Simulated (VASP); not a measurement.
# ZrS2 (1T layered): computed properties

The numbers are results of PBEsol GGA, VASP's PBE PAW potentials (set 64) (plane waves; VASP), not measurements.

For ZrS2, the space group is P-3m1 (164) and the cell comes out as a = b = 3.6295 Å, c = 5.8680 Å, α = β = 90.00°, γ = 120.00°. The volume per atom is 22.31 Å³/atom and the band gap (over mesh and band path) comes out as 0.76 eV. The smallest direct gap (over mesh and band path) comes out as 1.53 eV and the band-edge character without spin-orbit coupling comes out as indirect, K-Γ at 0.89 to L. The band gap with spin-orbit coupling is 0.75 eV, the density is 3.85 g/cm³ and the optical Γ-point spectrum is 158 (×2), 251 (×2), 313, 324 cm⁻¹.

```yaml
crystal:
  lattice:
    - [1.81474, -3.14322, 0.00000]
    - [1.81474, 3.14322, 0.00000]
    - [0.00000, 0.00000, 5.86798]
  atoms:
    - { symbol: Zr, position: [0.00000, 0.00000, 0.00000] }
    - { symbol: S, position: [0.33333, 0.66667, 0.24752] }
    - { symbol: S, position: [0.66667, 0.33333, 0.75248] }
```

Measured: gap 1.70 eV (computed value off by -0.94 eV), as given by Miłosz Rybak et al., Nanomaterials (2022), arXiv:2210.12074; a 3.662 Å (computed value off by -0.9 %), as given by Torbjörn Björkman, The Journal of Chemical Physics (2014), arXiv:1406.2436; c 5.805 Å (computed value off by +1.1 %), as given by Torbjörn Björkman, The Journal of Chemical Physics (2014), arXiv:1406.2436 [zero-point anharmonic expansion removed (computed with revB86b-DF2); no thermal correction]. The calculation is for a static lattice, while the measured a holds thermal and zero-point effects, which are part of the difference.   Without a dispersion term in the relaxation, distances and binding between the weakly bound layers, chains or molecules are unreliable, and so is what depends on them.

The compound is ZrS2 in the 1T layered structure. It was relaxed first. Symmetry was kept, so distortions that lower it aren't found.
